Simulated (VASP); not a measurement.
# Mg5Sc (P-62m) in VASP: a series of runs, part 2 of 2

VASP 6.6.1. The steps go on from the part before.

## (3) Single point, PBEsol

This run uses another cell than the first one, of 21.97 Å³/atom, 1.021 times its volume.

File INCAR:

```
PREC = Accurate
ENCUT = 520
EDIFF = 1E-7
ISMEAR = -1
SIGMA = 0.1
LREAL = False
LASPH = True
NELM = 100
ALGO = Normal
ISIF = 2
LWAVE = False
LCHARG = False
GGA = PS
NBANDS = 20
```

File KPOINTS:

```
Automatic mesh
0
Gamma
  5 5 5
```

File POSCAR:

```
Mg5Sc
1.0
    5.4966826199      0.0000000000      0.0000000000
   -2.7483418032      4.7602667621      0.0000000000
    0.0000000000      0.0000000000      5.0368919056
Mg Sc
5 1
Direct
    0.0000000000      0.6575430000      0.0000000000
    0.3333333333      0.6666666667      0.5000000000
    0.6575430000      0.0000000000      0.0000000000
    0.6666666667      0.3333333333      0.5000000000
    0.3424570000      0.3424570000      0.0000000000
    0.0000000000      0.0000000000      0.5000000000
```

Potentials or basis: VASP PAW PBE potentials, release 64 (Mg, Sc_sv).

The run is started by

```console
> cat potpaw_PBE.64/Mg/POTCAR potpaw_PBE.64/Sc_sv/POTCAR > POTCAR
> mpirun -np 1 vasp_std > vasp.out
```

OUTCAR:

```text
PREC = Accurate
   ENCUT = 520
   EDIFF = 1E-7
   ISMEAR = -1
   LREAL = False
   LASPH = True
   NELM = 100
   ISIF = 2
   GGA = PS

 ion  position               nearest neighbor table
   1  0.000  0.658  0.000-   4 3.10   4 3.10   2 3.10   2 3.10   3 3.13   5 3.13   3 3.13   5 3.13
                             6 3.14   6 3.14   5 3.26   3 3.26
   2  0.333  0.667  0.500-   3 3.10   3 3.10   1 3.10   1 3.10   5 3.10   5 3.10   4 3.17   6 3.17
                             4 3.17   6 3.17   6 3.17   4 3.17
   3  0.658  0.000  0.000-   2 3.10   2 3.10   4 3.10   4 3.10   1 3.13   1 3.13   5 3.13   5 3.13
                             6 3.14   6 3.14   5 3.26   1 3.26
   4  0.667  0.333  0.500-   1 3.10   1 3.10   5 3.10   5 3.10   3 3.10   3 3.10   2 3.17   6 3.17
[... 547 lines left out ...]
  Total        0.9510602      0.9510601      1.4317411     -0.0000001     -0.0000000      0.0000000
  in kB       11.5617609     11.5617608     17.4052588     -0.0000012     -0.0000000      0.0000000
  external PRESSURE =      13.5095935 kB  Pullay stress =       0.0000000 kB

 VOLUME and BASIS-vectors are now :
 -----------------------------------------------------------------------------
  energy-cutoff  :      520.00
  volume of cell :      131.79
      direct lattice vectors                 reciprocal lattice vectors
     5.496682620  0.000000000  0.000000000     0.181927913  0.105036149  0.000000000
    -2.748341803  4.760266762  0.000000000     0.000000000  0.210072261  0.000000000
     0.000000000  0.000000000  5.036891906     0.000000000  0.000000000  0.198535132

 POSITION                                       TOTAL-FORCE (eV/Angst)
 -----------------------------------------------------------------------------------
     -1.80715      3.13008      0.00000        -0.011821      0.020474      0.000000
     -0.00000      3.17351      2.51845         0.000000     -0.000000      0.000000
      3.61431      0.00000      0.00000         0.023641     -0.000000     -0.000000
      2.74834      1.58676      2.51845         0.000000     -0.000000      0.000000
      0.94119      1.63019      0.00000        -0.011821     -0.020474      0.000000
      0.00000      0.00000      2.51845         0.000000     -0.000000      0.000000
 -----------------------------------------------------------------------------------
    total drift:                               -0.000000     -0.000000      0.000000

  FREE ENERGIE OF THE ION-ELECTRON SYSTEM (eV)
  ---------------------------------------------------
  free  energy   TOTEN  =       -15.1790099149 eV

  energy  without entropy=      -15.0399360782  energy(sigma->0) =      -15.10947300
```

OSZICAR:

```text
N       E                     dE             d eps       ncg     rms          rms(c)
DAV:   1     0.121251564032E+03    0.12125E+03   -0.83970E+03   664   0.822E+02
DAV:   2    -0.111201476138E+02   -0.13237E+03   -0.12987E+03   608   0.240E+02
DAV:   3    -0.161963581544E+02   -0.50762E+01   -0.49252E+01   952   0.492E+01
DAV:   4    -0.163301551580E+02   -0.13380E+00   -0.13303E+00   904   0.762E+00
DAV:   5    -0.163328553346E+02   -0.27002E-02   -0.26999E-02   836   0.110E+00    0.568E+00
DAV:   6    -0.153345802701E+02    0.99828E+00   -0.51085E+00   936   0.183E+01    0.214E+00
DAV:   7    -0.152352191299E+02    0.99361E-01   -0.12590E+00  1032   0.797E+00    0.144E+00
DAV:   8    -0.152051360263E+02    0.30083E-01   -0.42687E-01   932   0.551E+00    0.105E+00
DAV:   9    -0.151934397931E+02    0.11696E-01   -0.38576E-01   936   0.505E+00    0.659E-01
DAV:  10    -0.151789933047E+02    0.14446E-01   -0.57461E-02   952   0.181E+00    0.512E-02
DAV:  11    -0.151790486557E+02   -0.55351E-04   -0.17240E-03  1000   0.265E-01    0.382E-02
DAV:  12    -0.151790097565E+02    0.38899E-04   -0.14930E-04   968   0.922E-02    0.505E-03
DAV:  13    -0.151790098963E+02   -0.13980E-06   -0.72025E-06  1032   0.154E-02    0.121E-03
DAV:  14    -0.151790099149E+02   -0.18598E-07   -0.98679E-08   536   0.202E-03
   1 F= -.15179010E+02 E0= -.15109473E+02  d E =-.139074E+00
```

stdout:

```text
POSCAR found type information on POSCAR MgSc
 POSCAR found :  2 types and       6 ions
 scaLAPACK will be used
 -----------------------------------------------------------------------------
|                                                                             |
|                                                                             |
|     You enforced a specific xc type in the INCAR file but a different       |
|     I HOPE YOU KNOW WHAT YOU ARE DOING!                                     |
|                                                                             |
 -----------------------------------------------------------------------------

 LDA part: xc-table for (Slater+PW92), standard interpolation
 POSCAR, INCAR and KPOINTS ok, starting setup
 FFT: planning ... GRIDC
 FFT: planning ... GRID_SOFT
 FFT: planning ... GRID
 WAVECAR not read
 entering main loop
```

It took 44 s on 1 thread of AMD EPYC 7R43 (Zen 3), shared host; peak memory 0.22 GiB.

Results:

```yaml
Free_energy: -15.1790 eV
Pressure: 1.4 GPa
Largest_force: 0.024 eV/Å
Band_gap_on_the_k_mesh: none (metal or under the smearing width)
```

Forces on the atoms (eV/Å):
```
Mg  -0.012  0.020  0.000
Mg   0.000  0.000  0.000
Mg   0.024  0.000  0.000
Mg   0.000  0.000  0.000
Mg  -0.012 -0.020  0.000
Sc   0.000  0.000  0.000
```

Caveat: the PAW data sets were made with another functional, which shifts forces and pressure a little.

## (4) Single point, PBEsol

This run uses another cell than the first one, of 22.42 Å³/atom, 1.043 times its volume.

File INCAR:

```
SYSTEM = Mg5Sc
ALGO = Normal ; EDIFF = 1E-7
ENCUT = 520 ; GGA = PS
ISIF = 2 ; ISMEAR = -1
LASPH = .TRUE. ; LCHARG = .FALSE.
LREAL = .FALSE. ; LWAVE = .FALSE.
NBANDS = 20 ; NELM = 60
PREC = Accurate ; SIGMA = 0.1
```

File KPOINTS:

```
k-points
0
G
  5 5 5
  0 0 0
```

Edit POSCAR of step 3 so:

```diff
@@ -2,5 +2,5 @@
 1.0
-    5.4966826199      0.0000000000      0.0000000000
-   -2.7483418032      4.7602667621      0.0000000000
-    0.0000000000      0.0000000000      5.0368919056
+    5.5345919739      0.0000000000      0.0000000000
+   -2.7672964836      4.7930972255      0.0000000000
+    0.0000000000      0.0000000000      5.0716301889
 Mg Sc
```

The run is started by

```console
> cat potpaw_PBE.64/Mg/POTCAR potpaw_PBE.64/Sc_sv/POTCAR > POTCAR
> mpirun -np 1 vasp_std > vasp.out
```

Wall time 45 s (1 thread of AMD EPYC 7R43 (Zen 3), shared host); peak memory 0.23 GiB.

The run converged. Its results:

- Free energy: -15.1944 eV
- Pressure: 0.4 GPa
- Largest force: 0.029 eV/Å
- Band gap on the k mesh: none (metal or under the smearing width)

Forces on the atoms (eV/Å):
```
Mg  -0.015  0.025  0.000
Mg   0.000  0.000  0.000
Mg   0.029  0.000  0.000
Mg   0.000  0.000  0.000
Mg  -0.015 -0.025  0.000
Sc   0.000  0.000  0.000
```

Stress tensor (GPa, compression positive):
```
0.24 0.00 0.00
0.00 0.24 0.00
0.00 0.00 0.76
```

Levels at points of the mesh, in eV from the Fermi level:
| k point | band 6 | band 7 | band 8 | band 9 | band 10 | band 11 | band 12 | band 13 | band 14 | band 15 |
| --- | --- | --- | --- | --- | --- | --- | --- | --- | --- | --- |
| (0.00, 0.00, 0.00) | -1.69 | -1.37 | -1.37 | -1.33 | -0.76 | -0.20 | -0.20 | 0.00 | 0.71 | 0.71 |

Caveat: the PAW data sets were made with another functional, which shifts forces and pressure a little.

## (5) The runs side by side

```tsv
cell	gap on the mesh (eV)	pressure (GPa)	largest force (eV/Å)
P-62m, 21.51 Å³/atom	none	2.4	0.02
P-62m, 21.97 Å³/atom	none	1.4	0.02
P-62m, 22.42 Å³/atom	none	0.4	0.03
```

Alike in all rows: task single point; level PBEsol; potentials or basis VASP PAW PBE potentials, release 64 (Mg, Sc_sv); no spin polarisation; k mesh 5 × 5 × 5; cutoff (eV) 520; smearing fermi-dirac 0.1 eV.

Every run on the cell as given and a fine mesh finds a metal.

Caveats: the PAW data sets were made with another functional, which shifts forces and pressure a little.

Absolute energies hang on the potentials; compare differences alone.
